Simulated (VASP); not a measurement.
# YbB6 (Pm-3m) in VASP: single point with PBEsol

Aim: the single point of YbB6 with PBEsol.

All numbers are computed with VASP 6.6.1; they aren't measurements. Logs are shortened: lines on timing, memory, paths and dates and some standing lists are left out, and cuts for length are marked.

### Step 1. The cell of the first run

It takes space group Pm-3m (No. 221, cubic). Conventional cell: a = 4.097 Å, b = 4.097 Å, c = 4.097 Å, α = 90.00°, β = 90.00°, γ = 90.00°. Within 4.1 Å of Yb (site symmetry m-3m) lie 24 B at 3.01 Å and 6 Yb at 4.10 Å. Within 2.2 Å of B (site symmetry 4mm) lie 5 B at 1.64 to 1.74 Å.

### Step 2. Single point, PBEsol

The input, POSCAR:

```
YbB6
1.0
    4.0972848322      0.0000000000      0.0000000000
    0.0000000000      4.0972848322      0.0000000000
    0.0000000000      0.0000000000      4.0972848322
Yb B
1 6
Direct
    0.0000000000      0.0000000000      0.0000000000
    0.2002140109      0.5000000000      0.5000000000
    0.5000000000      0.2002140109      0.5000000000
    0.7997859891      0.5000000000      0.5000000000
    0.5000000000      0.7997859891      0.5000000000
    0.5000000000      0.5000000000      0.2002140109
    0.5000000000      0.5000000000      0.7997859891
```

The input, INCAR.step1:

```
SYSTEM = YbB6
  PREC = Accurate
  ENCUT = 520
  EDIFF = 1E-7
  ISMEAR = 0
  SIGMA = 0.05
  LREAL = .FALSE.
  LASPH = .TRUE.
  NELM = 100
  ALGO = Normal
  ISIF = 2
  LWAVE = .FALSE.
  LCHARG = .TRUE.
  LMAXMIX = 6
  GGA = PS
  NBANDS = 30
```

The input, KPOINTS.step1:

```
regular mesh
0
G
  8 8 8
  0 0 0
```

The input, INCAR.step2:

```
SYSTEM = YbB6
  PREC = Accurate
  ENCUT = 520
  EDIFF = 1E-7
  ISMEAR = -5
  SIGMA = 0.05
  LREAL = .FALSE.
  LASPH = .TRUE.
  NELM = 100
  ALGO = Normal
  ISIF = 2
  LWAVE = .FALSE.
  LCHARG = .FALSE.
  LMAXMIX = 6
  GGA = PS
  LORBIT = 10
  NBANDS = 30
  NEDOS = 2001
  ICHARG = 11
```

The input, KPOINTS.step2:

```
regular mesh
0
G
  12 12 12
  0 0 0
```

Potentials or basis: VASP PAW PBE potentials, release 64 (Yb, B).

Launch:

```sh
cat potpaw_PBE.64/Yb/POTCAR potpaw_PBE.64/B/POTCAR > POTCAR
cp INCAR.step1 INCAR
cp KPOINTS.step1 KPOINTS
mpirun -np 1 vasp_std > vasp.out
cp INCAR.step2 INCAR
cp KPOINTS.step2 KPOINTS
mpirun -np 1 vasp_std > vasp.out
```

OUTCAR:

```text
SYSTEM = YbB6
   PREC = Accurate
   ENCUT = 520
   EDIFF = 1E-7
   ISMEAR = -5
   LREAL = .FALSE.
   LASPH = .TRUE.
   NELM = 100
   ISIF = 2
   GGA = PS
   LORBIT = 10
   ICHARG = 11

 ion  position               nearest neighbor table
   1  0.000  0.000  0.000-
   2  0.200  0.500  0.500-   4 1.64   3 1.74   5 1.74   6 1.74   7 1.74
   3  0.500  0.200  0.500-   5 1.64   4 1.74   2 1.74   6 1.74   7 1.74
   4  0.800  0.500  0.500-   2 1.64   3 1.74   5 1.74   6 1.74   7 1.74
   5  0.500  0.800  0.500-   3 1.64   2 1.74   4 1.74   6 1.74   7 1.74
   6  0.500  0.500  0.200-   7 1.64   3 1.74   4 1.74   5 1.74   2 1.74
   7  0.500  0.500  0.800-   6 1.64   3 1.74   4 1.74   5 1.74   2 1.74

  LATTYP: Found a simple cubic cell.
 ALAT       =     4.0972848322

  Lattice vectors:

 A1 = (   4.0972848322,   0.0000000000,   0.0000000000)
 A2 = (   0.0000000000,   4.0972848322,   0.0000000000)
 A3 = (   0.0000000000,   0.0000000000,   4.0972848322)

Analysis of symmetry for initial positions (statically):
=====================================================================
 Subroutine PRICEL returns:
 Original cell was already a primitive cell.

 Routine SETGRP: Setting up the symmetry group for a
 simple cubic supercell.

 Subroutine GETGRP returns: Found 48 space group operations
 (whereof 48 operations were pure point group operations)
 out of a pool of 48 trial point group operations.

The static configuration has the point symmetry O_h .

Analysis of symmetry for dynamics (positions and initial velocities):
=====================================================================
 Subroutine PRICEL returns:
 Original cell was already a primitive cell.

 Routine SETGRP: Setting up the symmetry group for a
 simple cubic supercell.

 Subroutine GETGRP returns: Found 48 space group operations
 (whereof 48 operations were pure point group operations)
 out of a pool of 48 trial point group operations.

The dynamic configuration has the point symmetry O_h .

 Subroutine INISYM returns: Found 48 space group operations
 (whereof 48 operations are pure point group operations),
 and found     1 'primitive' translations

----------------------------------------------------------------------------------------

                                     Primitive cell

  volume of cell :      68.7842

  direct lattice vectors                    reciprocal lattice vectors
     4.097284832  0.000000000  0.000000000     0.244064067  0.000000000  0.000000000
     0.000000000  4.097284832  0.000000000     0.000000000  0.244064067  0.000000000
     0.000000000  0.000000000  4.097284832     0.000000000  0.000000000  0.244064067

  length of vectors
     4.097284832  4.097284832  4.097284832     0.244064067  0.244064067  0.244064067

  position of ions in fractional coordinates (direct lattice)
     0.000000000  0.000000000  0.000000000
     0.200214011  0.500000000  0.500000000
     0.500000000  0.200214011  0.500000000
     0.799785989  0.500000000  0.500000000
     0.500000000  0.799785989  0.500000000
     0.500000000  0.500000000  0.200214011
     0.500000000  0.500000000  0.799785989

  ion indices of the primitive-cell ions
   primitive index   ion index
                 1           1
                 2           2
                 3           3
                 4           4
                 5           5
                 6           6
                 7           7

----------------------------------------------------------------------------------------

 KPOINTS: regular mesh

Automatic generation of k-mesh.
 Grid dimensions read from file:
 generate k-points for:   12   12   12

 Generating k-lattice:

  Cartesian coordinates                     Fractional coordinates (reciprocal lattice)
     0.020338672  0.000000000  0.000000000     0.083333333  0.000000000  0.000000000
     0.000000000  0.020338672  0.000000000     0.000000000  0.083333333  0.000000000
     0.000000000  0.000000000  0.020338672     0.000000000  0.000000000  0.083333333

  Length of vectors
     0.020338672  0.020338672  0.020338672

  Shift w.r.t. Gamma in fractional coordinates (k-lattice)
     0.000000000  0.000000000  0.000000000

 TETIRR: Found    854 inequivalent tetrahedra from    10368

 Subroutine IBZKPT returns following result:
 ===========================================

 Found     84 irreducible k-points:

 Following reciprocal coordinates:
            Coordinates               Weight
  0.000000  0.000000  0.000000      1.000000
  0.083333  0.000000  0.000000      6.000000
  0.166667  0.000000  0.000000      6.000000
  0.250000  0.000000  0.000000      6.000000
  0.333333  0.000000  0.000000      6.000000
  0.416667  0.000000  0.000000      6.000000
[... 16 lines left out ...]
  0.333333  0.333333  0.000000     12.000000
  0.416667  0.333333  0.000000     24.000000
 [... further k-points ...]
   k-points           NKPTS =     84   k-points in BZ     NKDIM =     84   number of bands    NBANDS=     30
   number of dos      NEDOS =   2001   number of ions     NIONS =      7
   total plane-waves  NPLWV =  27000
   dimension x,y,z NGX =    30 NGY =   30 NGZ =   30
   dimension x,y,z NGXF=    60 NGYF=   60 NGZF=   60
   ions per type =               1   6
   NGX,Y,Z   is equivalent  to a cutoff of  12.17, 12.17, 12.17 a.u.
   NGXF,Y,Z  is equivalent  to a cutoff of  24.34, 24.34, 24.34 a.u.
 SYSTEM =  YbB6
   PREC   = accura    normal or accurate (medium, high low for compatibility)
   ISTART =      0    job   : 0-new  1-cont  2-samecut
   ICHARG =     11    charge: 1-file 2-atom 10-const
   ISPIN  =      1    spin polarized calculation?
   LNONCOLLINEAR =      F non collinear calculations
   LSORBIT =      F    spin-orbit coupling
   LASPH  =      T    aspherical Exc in radial PAW
   ENCUT  =  520.0 eV  38.22 Ry    6.18 a.u.   7.62  7.62  7.62*2*pi/ulx,y,z
   NELM   =    100;   NELMIN=  2; NELMDL=  0     # of ELM steps
   EDIFF  = 0.1E-06   stopping-criterion for ELM
   LREAL  =      F    real-space projection
   EDIFFG = 0.1E-05   stopping-criterion for IOM
   NSW    =      0    number of steps for IOM
   IBRION =     -1    ionic relax: 0-MD 1-quasi-New 2-CG
   NFREE  =      0    steps in history (QN), initial steepest desc. (CG)
   ISIF   =      2    stress and relaxation
   ISYM   =      2    0-nonsym 1-usesym 2-fastsym
   POTIM  = 0.5000    time-step for ionic-motion
   TEBEG  =    0.0;   TEEND  =   0.0 temperature during run
   PSTRESS=    0.0 pullay stress
   NELECT =      42.0000    total number of electrons
   NUPDOWN=      -1.0000    fix difference up-down
   EMIN   =  10.00;   EMAX   =-10.00  energy-range for DOS
   EFERMI =   0.00;   METHOD = LEGACY
   ISMEAR =    -5;   SIGMA  =   0.05  broadening in eV -4-tet -1-fermi 0-gaus
   EFERMI_NEDOS =   21; number of points for ismear=-14 and -15
   IALGO  =     38    algorithm
   IMIX   =      4    mixing-type and parameters
     AMIX     =   0.40;   BMIX     =  1.00
     AMIX_MAG =   1.60;   BMIX_MAG =  1.00
  volume/ion in A,a.u.               =       9.83        66.31
  Fermi-wavevector in a.u.,A,eV,Ry     =   1.388871  2.624585 26.245114  1.928961
  Thomas-Fermi vector in A             =   2.512955
   LORBIT       =     10    0 simple, 1 ext, 2 COOP (PROOUT), +10 PAW based schemes
   GGA     = PS    functional components
   LHFCALC =     F    Hartree Fock is set to
   AEXX    =    0.0000 exact exchange contribution
   IVDW    =     0    specifies the selected vdW correction
   LEPSILON=     F    determine dielectric tensor
   LRPA    =     F    only Hartree local field effects (RPA)
 non-spin polarized calculation
 Fermi weights with tetrahedron method with Bloechl corrections
  energy-cutoff  :      520.00
  volume of cell :       68.78
 maximum number of plane-waves:      1870

 number of electron      41.9999982 magnetization

 Free energy of the ion-electron system (eV)
  ---------------------------------------------------
  ext. energy  EPLUGINS =         0.00000000
  ---------------------------------------------------
  free energy    TOTEN  =       -48.93956321 eV

  energy without entropy =      -48.93956321  energy(sigma->0) =      -48.93956321

 E-fermi :   4.7521     XC(G=0): -11.4795

 val. band max:        4.7524718420   @ k =   0.3333   0.0833   0.0000
 cond. band min:       4.7490306708   @ k =   0.5000   0.0833   0.0833
 fundamental gap:     -0.0034411712
 Fermi energy:         4.7521334097

 k-point     1 :       0.0000    0.0000    0.0000
  band No.  band energies     occupation
      1     -46.8140      2.00000
      2     -19.1319      2.00000
      3     -19.1319      2.00000
      4     -19.1319      2.00000
      5     -10.4027      2.00000
      6      -2.9635      2.00000
[... 22 lines left out ...]
     29      10.3387      0.00000
     30      10.3481      0.00000

 k-point     2 :       0.0833    0.0000    0.0000
  band No.  band energies     occupation
      1     -46.8139      2.00000
      2     -19.1380      2.00000
      3     -19.1312      2.00000
      4     -19.1312      2.00000
      5     -10.3749      2.00000
      6      -3.3308      2.00000
[... 22 lines left out ...]
     29      10.1176      0.00000
     30      10.2269      0.00000

 k-point     3 :       0.1667    0.0000    0.0000
  band No.  band energies     occupation
      1     -46.8136      2.00000
      2     -19.1546      2.00000
      3     -19.1293      2.00000
      4     -19.1293      2.00000
      5     -10.2966      2.00000
      6      -3.9686      2.00000
[... 22 lines left out ...]
     29       9.9170      0.00000
     30       9.9313      0.00000

 k-point     4 :       0.2500    0.0000    0.0000
  band No.  band energies     occupation
      1     -46.8133      2.00000
      2     -19.1772      2.00000
      3     -19.1268      2.00000
      4     -19.1268      2.00000
      5     -10.1827      2.00000
      6      -4.5777      2.00000
[... 22 lines left out ...]
     29      10.2522      0.00000
     30      10.5825      0.00000

 k-point     5 :       0.3333    0.0000    0.0000
  band No.  band energies     occupation
      1     -46.8130      2.00000
      2     -19.1996      2.00000
      3     -19.1242      2.00000
      4     -19.1242      2.00000
      5     -10.0590      2.00000
      6      -5.0705      2.00000
[... 22 lines left out ...]
     29      11.0491      0.00000
     30      11.4594      0.00000
[... 526 lines left out ...]
     29      11.7991      0.00000
     30      12.4080      0.00000

 k-point    22 :       0.5000    0.2500    0.0000
  band No.  band energies     occupation
      1     -46.8120      2.00000
      2     -19.2132      2.00000
      3     -19.1634      2.00000
      4     -19.1169      2.00000
      5      -9.8319      2.00000
      6      -5.1103      2.00000
[... 22 lines left out ...]
     29      11.8525      0.00000
     30      12.4851      0.00000

 k-point    23 :       0.3333    0.3333    0.0000
  band No.  band energies     occupation
      1     -46.8120      2.00000
      2     -19.1895      2.00000
      3     -19.1864      2.00000
      4     -19.1169      2.00000
      5      -9.8579      2.00000
      6      -4.6676      2.00000
[... 22 lines left out ...]
     29      11.8162      0.00000
     30      12.0105      0.00000

 k-point    24 :       0.4167    0.3333    0.0000
  band No.  band energies     occupation
      1     -46.8117      2.00000
      2     -19.2034      2.00000
      3     -19.1851      2.00000
      4     -19.1151      2.00000
      5      -9.8034      2.00000
      6      -4.7907      2.00000
[... 22 lines left out ...]
     29      11.5065      0.00000
     30      12.7612      0.00000

 [... further k-points ...]
[... 5 lines left out ...]
  --------------------------------------------------------------------------------------
  -------------------------------------------------------------------------------------
  Total       -0.4773524     -0.4773524     -0.4773524      0.0000000      0.0000000      0.0000000
  in kB      -11.1188846    -11.1188846    -11.1188846      0.0000000      0.0000000      0.0000000
  external PRESSURE =     -11.1188846 kB  Pullay stress =       0.0000000 kB

 VOLUME and BASIS-vectors are now :
 -----------------------------------------------------------------------------
  energy-cutoff  :      520.00
  volume of cell :       68.78
      direct lattice vectors                 reciprocal lattice vectors
     4.097284832  0.000000000  0.000000000     0.244064067  0.000000000  0.000000000
     0.000000000  4.097284832  0.000000000     0.000000000  0.244064067  0.000000000
     0.000000000  0.000000000  4.097284832     0.000000000  0.000000000  0.244064067

 POSITION                                       TOTAL-FORCE (eV/Angst)
 -----------------------------------------------------------------------------------
      0.00000      0.00000      0.00000        -0.000000      0.000000     -0.000000
      0.82033      2.04864      2.04864        -0.049777      0.000000     -0.000000
      2.04864      0.82033      2.04864        -0.000000     -0.049777     -0.000000
      3.27695      2.04864      2.04864         0.049777      0.000000     -0.000000
      2.04864      3.27695      2.04864        -0.000000      0.049777     -0.000000
      2.04864      2.04864      0.82033        -0.000000      0.000000     -0.049777
      2.04864      2.04864      3.27695        -0.000000      0.000000      0.049777
 -----------------------------------------------------------------------------------
    total drift:                                0.000000     -0.000000     -0.000000

  FREE ENERGIE OF THE ION-ELECTRON SYSTEM (eV)
  ---------------------------------------------------
  free  energy   TOTEN  =       -48.9395632127 eV

  energy  without entropy=      -48.9395632127  energy(sigma->0) =      -48.93956321

 total charge

# of ion       s       p       d       f       tot
--------------------------------------------------
    1        2.070   5.981   0.328  13.618  21.997
    2        0.702   1.395   0.000   0.000   2.097
    3        0.702   1.395   0.000   0.000   2.097
    4        0.702   1.395   0.000   0.000   2.097
    5        0.702   1.395   0.000   0.000   2.097
    6        0.702   1.395   0.000   0.000   2.097
    7        0.702   1.395   0.000   0.000   2.097
--------------------------------------------------
tot          6.281  14.350   0.328  13.618  34.578
```

Wall time 5.9 min (1 thread of Intel Xeon Platinum 8259CL at 2.50GHz (Skylake/Cascade Lake), shared host); peak memory 0.28 GiB.

What came out:

```yaml
Valence_electrons_inside_the_program's_atomic_spheres: Yb 22.00; B 2.10
```

Caveat: the PAW data sets were made with another functional, which shifts forces and pressure a little; spin-orbit coupling is left out, which moves the levels of the heavy elements. Spin polarisation is off, so any magnetic state and its effect on volume and gap are missing.
